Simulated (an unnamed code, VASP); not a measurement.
# YSb: VASP beside the unnamed code

Wanted: the spread between two codes on one cell, functional and k mesh. The cell is taken from a series of runs on this material, whose earlier steps may have relaxed, scaled, displaced or heated it; both programs get it as it stands.

Main program and level: unnamed code; plane waves, with VASP 6.6.1 beside it; PBE with D3(BJ).

## Step 1: The starting structure

Symmetry: Fm-3m, No. 225, cubic system. The conventional cell has a = 6.165 Å, b = 6.165 Å, c = 6.165 Å, α = 90.00°, β = 90.00°, γ = 90.00°. Nearest to Y lie 6 Sb at 3.08 Å. Nearest to Sb lie 6 Y at 3.08 Å. Farther neighbours are not listed.

Coordinates:

```
Y Sb
1.0
     0.00000    3.08225    3.08225
     3.08225    0.00000    3.08225
     3.08225    3.08225    0.00000
Y Sb
1 1
Direct
  0.50000 0.50000 0.50000
  0.00000 0.00000 0.00000
```

## Step 2: VASP: relaxation of cell and atoms, PBE with D3(BJ)

The relaxed volume is the usual yardstick between codes: in a stiff, nearly cubic crystal its relative difference is about their pressure difference at one cell divided by the bulk modulus.

Lines of VASP's logs that name or quote its potential files are left out.

The input, INCAR:

```
SYSTEM = YSb
PREC = Accurate
ENCUT = 600
EDIFF = 1E-6
ISMEAR = 0
SIGMA = 0.1
LREAL = .False.
LASPH = .True.
NELM = 60
ALGO = Normal
ISIF = 3
LWAVE = .False.
LCHARG = .False.
GGA = PE
IVDW = 12
IBRION = 2
NSW = 80
EDIFFG = -0.005
```

The input, POSCAR:

```
YSb
1.0
    0.0000000000      3.0822500000      3.0822500000
    3.0822500000      0.0000000000      3.0822500000
    3.0822500000      3.0822500000      0.0000000000
Y Sb
1 1
Direct
    0.5000000000      0.5000000000      0.5000000000
    0.0000000000      0.0000000000      0.0000000000
```

The input, KPOINTS:

```
Automatic mesh
0
Gamma
  10 10 10
  0 0 0
```

PAW data sets: Y_sv and Sb (PBE family, release 64).

Started as:

```
$ mpirun -np 1 vasp_std > vasp.out
```

Numbers of over 12 decimals in the logs are rounded to 6 here.

Output:

```text
[banner, memory and clock lines left out]
POSCAR found type information on POSCAR Y Sb
 POSCAR found :  2 types and       2 ions
 LDA part: xc-table for (Slater+PW92), standard interpolation
 POSCAR, INCAR and KPOINTS ok, starting setup
 FFT: planning ... GRIDC
 FFT: planning ... GRID_SOFT
 FFT: planning ... GRID
 WAVECAR not read
 entering main loop
N       E                     dE             d eps       ncg     rms          rms(c)
DAV:   1     0.605454147023E+02    0.60545E+02   -0.78188E+03  1128   0.130E+03
DAV:   2    -0.873497874780E+01   -0.69280E+02   -0.65403E+02  1336   0.249E+02
DAV:   3    -0.135530973428E+02   -0.48181E+01   -0.47076E+01  2028   0.471E+01
DAV:   4    -0.136864626773E+02   -0.13337E+00   -0.13309E+00  1488   0.734E+00
DAV:   5    -0.136904722523E+02   -0.40096E-02   -0.40089E-02  1612   0.114E+00    0.252E+01
DAV:   6    -0.129750290505E+02    0.71544E+00   -0.14452E+00  1292   0.673E+00    0.180E+01
DAV:   7    -0.129404374731E+02    0.34592E-01   -0.99176E-01  1500   0.558E+00    0.400E+00
DAV:   8    -0.129155075790E+02    0.24930E-01   -0.29122E-01  1292   0.333E+00    0.415E-01
DAV:   9    -0.129123051002E+02    0.32025E-02   -0.21088E-02  1360   0.946E-01    0.221E-01
DAV:  10    -0.129123086157E+02   -0.35155E-05   -0.69796E-04  1456   0.239E-01    0.202E-01
DAV:  11    -0.129122947759E+02    0.13840E-04   -0.20644E-04  1480   0.127E-01    0.510E-02
DAV:  12    -0.129122936407E+02    0.11352E-05   -0.11205E-05  1452   0.323E-02    0.817E-03
DAV:  13    -0.129122932864E+02    0.35425E-06   -0.17869E-06  1208   0.951E-03
   1 F= -.13776123E+02 E0= -.13774860E+02  d E =-.137761E+02
       N       E                     dE             d eps       ncg     rms          rms(c)
DAV:   1    -0.129662038259E+02   -0.53910E-01   -0.18011E+00  1308   0.103E+01    0.211E+00
DAV:   2    -0.129053928414E+02    0.60811E-01   -0.18404E-01  1368   0.377E+00    0.117E+00
DAV:   3    -0.128822568300E+02    0.23136E-01   -0.11436E-01  1788   0.213E+00    0.105E+00
DAV:   4    -0.128846624439E+02   -0.24056E-02   -0.65876E-03  1348   0.741E-01    0.415E-01
DAV:   5    -0.128854586030E+02   -0.79616E-03   -0.46453E-03  2136   0.324E-01    0.905E-02
DAV:   6    -0.128856616334E+02   -0.20303E-03   -0.31414E-04  1920   0.110E-01    0.522E-02
DAV:   7    -0.128856967906E+02   -0.35157E-04   -0.30756E-05  1576   0.369E-02    0.223E-02
DAV:   8    -0.128857039387E+02   -0.71480E-05   -0.10285E-05  1608   0.237E-02    0.531E-03
DAV:   9    -0.128857039294E+02    0.92234E-08   -0.23885E-07   872   0.422E-03
   2 F= -.13778663E+02 E0= -.13777409E+02  d E =-.254062E-02
       N       E                     dE             d eps       ncg     rms          rms(c)
DAV:   1    -0.129105297221E+02   -0.24826E-01   -0.26412E-01  1248   0.399E+00    0.792E-01
DAV:   2    -0.129025174503E+02    0.80123E-02   -0.31577E-02  1352   0.150E+00    0.471E-01
DAV:   3    -0.128985964661E+02    0.39210E-02   -0.16283E-02  1856   0.825E-01    0.420E-01
DAV:   4    -0.128989604675E+02   -0.36400E-03   -0.10221E-03  1352   0.292E-01    0.183E-01
DAV:   5    -0.128990527091E+02   -0.92242E-04   -0.88766E-04  2092   0.140E-01    0.330E-02
DAV:   6    -0.128990738116E+02   -0.21103E-04   -0.40619E-05  1572   0.431E-02    0.200E-02
DAV:   7    -0.128990781498E+02   -0.43381E-05   -0.10274E-05  1884   0.158E-02    0.959E-03
DAV:   8    -0.128990774490E+02    0.70072E-06   -0.21667E-06  1256   0.142E-02
   3 F= -.13780529E+02 E0= -.13779267E+02  d E =-.440603E-02
[... lines that VASP prints between these steps are left out, but for these:]
 reached required accuracy - stopping structural energy minimisation
```

OUTCAR, selected parts (step 2):

```text
 ion  position               nearest neighbor table
   1  0.500  0.500  0.500-   2 3.08   2 3.08   2 3.08   2 3.08   2 3.08   2 3.08
   2  0.000  0.000  0.000-   1 3.08   1 3.08   1 3.08   1 3.08   1 3.08   1 3.08

----------------------------------------------------------------------------------------

  volume of cell :      58.5644

  direct lattice vectors                    reciprocal lattice vectors
     0.000000000  3.082250000  3.082250000    -0.162219158  0.162219158  0.162219158
     3.082250000  0.000000000  3.082250000     0.162219158 -0.162219158  0.162219158
     3.082250000  3.082250000  0.000000000     0.162219158  0.162219158 -0.162219158

 Following reciprocal coordinates:
            Coordinates               Weight
  0.000000  0.000000  0.000000      1.000000
  0.100000  0.000000  0.000000      8.000000
  0.200000  0.000000  0.000000      8.000000
  0.300000  0.000000  0.000000      8.000000
  0.400000  0.000000  0.000000      8.000000
  0.500000  0.000000  0.000000      4.000000
  0.100000  0.100000  0.000000      6.000000
  0.200000  0.100000  0.000000     24.000000
  0.300000  0.100000  0.000000     24.000000
  0.400000  0.100000  0.000000     24.000000
  0.500000  0.100000  0.000000     24.000000
 -0.400000  0.100000  0.000000     24.000000
 -0.300000  0.100000  0.000000     24.000000
 -0.200000  0.100000  0.000000     24.000000
 -0.100000  0.100000  0.000000     12.000000
  0.200000  0.200000  0.000000      6.000000
  0.300000  0.200000  0.000000     24.000000
[...]
2     -17.4349      2.00000
      3     -17.3797      2.00000
      4     -17.3753      2.00000
      5      -3.8076      2.00000
      6       2.7315      2.00000
      7       4.0609      2.00000
      8       4.3606      2.00000
      9       6.7337      0.00000
     10       7.6512      0.00000
     11       7.8404      0.00000
     12       9.4451      0.00000

 k-point    10 :       0.4000    0.1000    0.0000
  band No.  band energies     occupation
      1     -37.3951      2.00000
      2     -17.4651      2.00000
      3     -17.3801      2.00000
      4     -17.3783      2.00000
      5      -3.3617      2.00000
      6       1.8004      2.00000
      7       3.6222      2.00000
      8       3.8885      2.00000
      9       7.2173      0.00000
     10       8.1674      0.00000
     11       8.2697      0.00000
     12      10.1256      0.00000

 k-point    11 :       0.5000    0.1000    0.0000
  band No.  band energies     occupation
      1     -37.3943      2.00000
      2     -17.4814      2.00000
      3     -17.3819      2.00000
      4     -17.3784      2.00000
      5      -3.0604      2.00000
      6       1.2642      2.00000
      7       3.4550      2.00000
      8       3.6292      2.00000
      9       7.8356      0.00000
     10       8.3974      0.00000
     11       8.5754      0.00000
     12       9.3700      0.00000

 k-point    12 :      -0.4000    0.1000    0.0000
  band No.  band energies     occupation
      1     -37.3944      2.00000
      2     -17.4778      2.00000
      3     -17.3846      2.00000
      4     -17.3753      2.00000
      5      -3.1226      2.00000
      6       1.3699      2.00000
      7       3.5362      2.00000
      8       3.6021      2.00000
      9       7.9905      0.00000
     10       8.0684      0.00000
     11       8.4673      0.00000
     12       9.6176      0.00000

 [... further k-points ...]

------------------------ aborting loop because EDIFF is reached ----------------------------------------

 Edisp (eV)   -0.88145

 E8    (eV) :    -0.4375

  FORCE on cell =-STRESS in cart. coord.  units (eV):
  Direction    XX          YY          ZZ          XY          YZ          ZX
  --------------------------------------------------------------------------------------
  augment    -1.93399    -1.93399    -1.93399    -0.00000    -0.00000    -0.00000
  -------------------------------------------------------------------------------------
  Total       0.00489     0.00489     0.00489     0.00000     0.00000     0.00000
  in kB       0.13641     0.13641     0.13641     0.00000     0.00000     0.00000
  external pressure =        0.14 kB  Pullay stress =        0.00 kB

 VOLUME and BASIS-vectors are now :
 -----------------------------------------------------------------------------
  energy-cutoff  :      600.00
  volume of cell :       57.42
      direct lattice vectors                 reciprocal lattice vectors
     0.000000000  3.062102037  3.062102037    -0.163286525  0.163286525  0.163286525
     3.062102037  0.000000000  3.062102037     0.163286525 -0.163286525  0.163286525
     3.062102037  3.062102037  0.000000000     0.163286525  0.163286525 -0.163286525

 POSITION                                       TOTAL-FORCE (eV/Angst)
 -----------------------------------------------------------------------------------
      3.06210      3.06210      3.06210         0.000000     -0.000000      0.000000
      0.00000      0.00000      0.00000        -0.000000      0.000000     -0.000000
 -----------------------------------------------------------------------------------
    total drift:                                0.000000      0.000000      0.000000

  FREE ENERGIE OF THE ION-ELECTRON SYSTEM (eV)
  ---------------------------------------------------
  free  energy   TOTEN  =       -13.7805288704 eV

  energy  without entropy=      -13.7780048766  energy(sigma->0) =      -13.77926687

 reached required accuracy - stopping structural energy minimisation

[... 12 further parts left out ...]
```

CONTCAR:

```
YSb
   1.00000000000000
     0.0000000000000000    3.0621020367050038    3.0621020367050038
     3.0621020367050038    0.0000000000000000    3.0621020367050038
     3.0621020367050038    3.0621020367050038    0.0000000000000000
  Y               Sb
     1     1
Direct
     0.5000000000000000    0.5000000000000000    0.5000000000000000
     0.0000000000000000    0.0000000000000000    0.0000000000000000
```

## Step 3: unnamed code: relaxation of cell and atoms, PBE with D3(BJ)

The unnamed code runs on its default PAW (the set named soft_2) files.

The same cell, functional, mesh and smearing now go to the unnamed code, which takes its cutoff from its data sets.

The input, input.yaml:

```yaml
crystal:
  lattice:
    - [0.0, 3.08225, 3.08225]
    - [3.08225, 0.0, 3.08225]
    - [3.08225, 3.08225, 0.0]
  atoms:
    - { symbol: "Y", position: [0.5, 0.5, 0.5] }
    - { symbol: Sb, position: [0.0, 0.0, 0.0] }
kpoints:
  mp_grid: { grid: [10, 10, 10] }
hamiltonian:
  xc: pbe
  dispersion: d3bj
scf:
  occupations: { method: gaussian, width: 0.1 }
output:
  forces: true
  stress: true
  eigenvalues: true
  write_density: true
  write_potential: true
  elf: true
  volumetric_format: npy
relax:
  adjacent_minimum: "off"
  f_tol: 0.005
  max_steps: 60
  cell: { stress_tol: 0.03 }
```

Started as:

```
$ dft run input.yaml --threads 4 --pin off --max-ram 8192MiB --backend cpu --events-out ev --progress --plain --runs-dir out
```

Output:

```text
Engine: dft, aarch64-unknown-linux-gnu
Pseudopotentials: kind: paw
Pseudopotential: Y, paw, valence charge 11, recommended cutoff 420 eV (normal), Y.paw
Pseudopotential: Sb, paw, valence charge 15, recommended cutoff 420 eV (normal), Sb.paw
Functional definition: PBE
  parameter kappa = 0.804
  parameter beta = 0.066725
  exchange = pbe_x(kappa = kappa, mu = beta*pi^2/3)
  correlation = pbe_c(beta = beta)
Crystal: 2 atoms, lattice volume = 58.564 Å³
Basis set: ecut = 420 eV, 1139 PW (Γ), exchange–correlation on 60×60×60 points (8 copies of the dense FFT grid, shifted against one another)
Bands: 17, of which v1, the nominal top of the filled ones, is band 13 counted from 1 (12 counted from 0)
Symmetry: 48 space group operations
Space group: Fm-3m (ITA 225), of the structure as read, at distance tolerance 3.9e-5 Å
k-points: 47 of 1000
Non-local potential: Y, projectors of the file, l = 0: 3, l = 1: 2, l = 2: 2, l = 3: 1
Non-local potential: Sb, projectors of the file, l = 0: 2, l = 1: 2, l = 2: 2, l = 3: 2
PAW form: soft (Blöchl's): semilocal exchange-correlation on the pseudo side does not see the compensation charge
PAW one-centre angular grid: Y, 590 points (default); XC on 64 Gauss nodes
PAW one-centre angular grid: Sb, 590 points (default); XC on 64 Gauss nodes
Initial density: superposition of atomic densities (neutral atoms: chi_scale 0, normalization atom), corrected by the library's trained network
Initial wavefunctions: pseudopotential atomic-orbital guess
Functional: x = pbe(κ = 0.804, μ = 0.219515), c = pbe(β = 0.066725)
SCF iter   1: F=—  HF=-10336.380932 eV  |F-HF|=—  |Δ(HF+E_count)|=         —  Δρ=1.10e-3  dr2=8.20e-4  ethr=1.77e-3  ⟨swp⟩=6.0  Hψ=3961  notcnv=0
preconditioner: auto → Kerker (q_TF=auto, 2.383 Å⁻¹)  [metal: Δε(μ)=0.066 eV  Ē_g=6.469 eV  σ=0.100 eV  W_gap=0.34  n_scr=14 (ndim 8)  ℏωp=13.7 eV  f_vac=0.000  D(μ)=0.50/eV (n_scr^D=0)]
SCF iter   2: F=—  HF=-10336.379836 eV  |F-HF|=—  |Δ(HF+E_count)|=   1.10e-3  Δρ=5.55e-4  dr2=1.66e-4  ethr=3.15e-6  ⟨swp⟩=2.2  Hψ=1821  notcnv=0
SCF iter   3: F=—  HF=-10336.379871 eV  |F-HF|=—  |Δ(HF+E_count)|=   3.58e-5  Δρ=2.79e-4  dr2=4.80e-5  ethr=6.40e-7  ⟨swp⟩=3.0  Hψ=1423  notcnv=0
SCF iter   4: F=—  HF=-10336.379891 eV  |F-HF|=—  |Δ(HF+E_count)|=   1.94e-5  Δρ=7.85e-5  dr2=3.92e-6  ethr=1.85e-7  ⟨swp⟩=2.1  Hψ=1122  notcnv=0
SCF iter   5: F=—  HF=-10336.379891 eV  |F-HF|=—  |Δ(HF+E_count)|=   1.98e-7  Δρ=1.91e-5  dr2=2.74e-7  ethr=1.51e-8  ⟨swp⟩=2.0  Hψ=1328  notcnv=0
SCF iter   6: F=-10336.379891 eV  HF=-10336.379891 eV  |F-HF|=3.52e-9  |Δ(HF+E_count)|=  7.37e-10  Δρ=5.08e-6  dr2=1.26e-8  ethr=3.85e-10  ⟨swp⟩=10.0  Hψ=5429  notcnv=0
SCF 1 converged in 6 iterations: F = -10336.379891 eV  dr2 = 1.26e-8
  greatest PAW one-centre occupation: 0.995 electrons in one spin orbital (limit 2), on the Sb atom at site 1 (counted from 0), in its partial waves of l = 2
relax step   1: F+E_penalty+E_count = -10336.37989058 eV  Δ(F+E_penalty+E_count) = +0.000e0 eV  max|allowed force component| = 1.897e-29 eV/Å  Δτ_max = 0.0000 Å  P = -1.229 GPa  Ω = 58.564 Å³  (6 SCF iters, dr2 threshold 1.00e-7 eV, accepted)
[...]
relax step   2: F+E_penalty+E_count = -10336.38174939 eV  Δ(F+E_penalty+E_count) = -1.859e-3 eV  max|allowed force component| = 6.705e-30 eV/Å  Δτ_max = 0.0000 Å  P = +1.038 GPa  Ω = 56.537 Å³  energy of the carried Pulay correction = +2.254e-4 eV  (5 SCF iters, dr2 threshold 2.00e-7 eV, accepted)
[...]
relax step   3: F+E_penalty+E_count = -10336.38447048 eV  Δ(F+E_penalty+E_count) = -2.721e-3 eV  max|allowed force component| = 1.144e-29 eV/Å  Δτ_max = 0.0000 Å  P = -0.030 GPa  Ω = 57.448 Å³  energy of the carried Pulay correction = +1.232e-4 eV  (5 SCF iters, dr2 threshold 2.00e-7 eV, accepted)
[...]
relax step   4: F+E_penalty+E_count = -10336.38447598 eV  Δ(F+E_penalty+E_count) = -5.500e-6 eV  max|allowed force component| = 9.072e-30 eV/Å  Δτ_max = 0.0000 Å  P = -0.001 GPa  Ω = 57.421 Å³  energy of the carried Pulay correction = +1.261e-4 eV  (3 SCF iters, dr2 threshold 2.30e-9 eV, accepted)
[...]
relax step   5: F+E_penalty+E_count = -10336.38434227 eV  Δ(F+E_penalty+E_count) = +1.337e-4 eV  max|allowed force component| = 8.973e-30 eV/Å  Δτ_max = 0.0000 Å  P = +0.000 GPa  Ω = 57.421 Å³  stress off target by 1.89e-4 GPa  SCF on the basis re-selected at this cell (its energy is not comparable with the rows above)  (5 SCF iters)
basis re-selected at this cell: Δ(F+E_penalty+E_count) = +1.337e-4 eV, ΔP = +0.001 GPa vs the last step (what re-selecting the basis moved, of the pressure what is left beyond the Pulay correction that the steps carried, after the strain that the cell walked since its last selection, with what the two solves' SCF thresholds leave and, on support functions, any second-order correction that the steps lacked; it is no m [...]
SCF converged after 5 iterations
Free energy (F): -10336.384342 eV
Harris-Foulkes:  -10336.384342 eV  (|F-HF|=1.82e-12)
Internal energy: -10336.381824 eV  (E = F + TS)
E sigma→0 (E₀):  -10336.383083 eV
Entropy (-TS):   -0.002518 eV (-1.259 meV/atom)
Fermi energy:    10.505455 eV
--- Per-component energies (eV) ---
  E_band       = -260.618812
  E_kinetic    = 514.538184
  E_local      = -2179.407163  (includes V_loc(G=0)·N_el)
  E_nonlocal   = 413.147160
  E_hartree    = 919.748864
  E_xc         = -313.255508
  E_vxc        = -297.434703  (∫ρ·V_xc dr)
  E_paw        = -7402.489540  (= ΣΔE_a)
  E_vpaw       = -550.959976  (= ΣTr[D̂ρ^β])
  E_aug_tail   = 0.000002  (compensation charges beyond the density's cutoff)
  E_ewald      = -2287.782043
  E_disp       = -0.881779  (pairwise vdW)
  E_smearing   = -0.002518  (= −TS)
  E_closure    = -0.000000  (closes the sum)
  Σ components = -10336.384342   (vs F -10336.384342, Δ=0.00e0)
--- Forces (eV/Å), atoms counted from 1 ---
  atom   1  Y      0.00000000    -0.00000000     0.00000000
  atom   2  Sb    -0.00000000     0.00000000    -0.00000000
  max |Σ_I F_I| component: 1.57e-29 eV/Å
--- Stress (GPa, compression-positive) ---
        0.000189      -0.000000      -0.000000
       -0.000000       0.000189      -0.000000
       -0.000000      -0.000000       0.000189
  P = ⅓ Tr σ = 0.0002 GPa (0.002 kbar)
--- Band table (eV; the first three rows and the last of 47) ---
  k-point 0: bands = [... 9 lower, 0.4718, 11.2228, 11.2228, 11.2228, 11.5401, 11.5401, 11.5401, 12.1720]
  k-point 1: bands = [... 9 lower, 0.5815, 10.1506, 10.5095, 10.5095, 11.7362, 11.7362, 11.9904, 12.9736]
  k-point 2: bands = [... 9 lower, 0.8929, 8.7554, 9.7066, 9.7066, 12.0777, 12.0777, 12.2057, 14.2550]
  k-point 46: bands = [... 9 lower, 1.8790, 7.7993, 8.2273, 8.2804, 12.2410, 13.3161, 13.3375, 14.1202]
--- Relaxed structure (4 steps of the walk, 4 accepted, 1 SCFs on fresh bases) ---
  F+E_penalty+E_count = -10336.38434227 eV   max|allowed force component| = 8.973e-30 eV/Å   (the final SCF, on the basis selected at the relaxed cell)
  cell:  # Å, volume = 57.4213 Å³
    - [0, 3.062064, 3.062064]
    - [3.062064, 0, 3.062064]
    - [3.062064, 3.062064, 0]
  atoms:
    - { symbol: Y, position: [0.5, 0.5, 0.5] }
    - { symbol: Sb, position: [0, 0, 0] }
```

Run time: 6.7 s. Hardware: 4 threads of Arm Neoverse N1, shared host; peak memory 0.4 GiB.

In the SCF lines HF is the Harris–Foulkes energy and dr2 the Hartree energy of the density residual, in eV; the loop may stop once dr2 is under the threshold and the program's other checks hold. Hψ counts applications of the Hamiltonian.

## Step 4: Differences

Known differences besides the potentials themselves: the data sets hold 26 valence electrons in the unnamed code (on its default PAW (the set named soft_2) files) and 16 in VASP; the cutoff is 420 eV in the unnamed code and 600 eV in VASP; the unnamed code adds a Pulay correction to the stress that steers its cell, VASP none. Total energies have different zeros and are not compared.

Both answers:

| quantity | unnamed code | VASP | difference |
| --- | --- | --- | --- |
| volume (Å³) | 57.42 | 57.42 | +0.00 % |
| edge a after relaxation, in the typed setting (Å) | 4.330 | 4.330 | +0.00 % |

## Step 5: Outcome

* difference in volume (relaxation of cell and atoms, PBE with D3(BJ)): -0.0038 %

What this shows: The difference in volume is -0.0038 % (relaxation of cell and atoms, PBE with D3(BJ)), within the 1.2 % picked in this series as the mark of a large difference, as far as the stopping tolerances let one tell. The data sets hold unlike numbers of valence electrons (26 in the unnamed code and 16 in VASP), so part of the differences may come from the potentials. How closely two codes agree says nothing of how well the functional describes the real material.

[Lines on the potential files, build, host, timing and source positions are cut from VASP's logs without a mark.]

[Logs are printed without paths, hosts, clocks, repeated set-up lines and the standing remarks that a program may print on its own settings, such as how far it seeks lower states.]

[Hosts, paths, dates, database ids (printed as entryN), source tags and the programs' standing remarks are cut or masked in the printed files.]

[VASP runs that did not converge can be left out without a line of their own.]
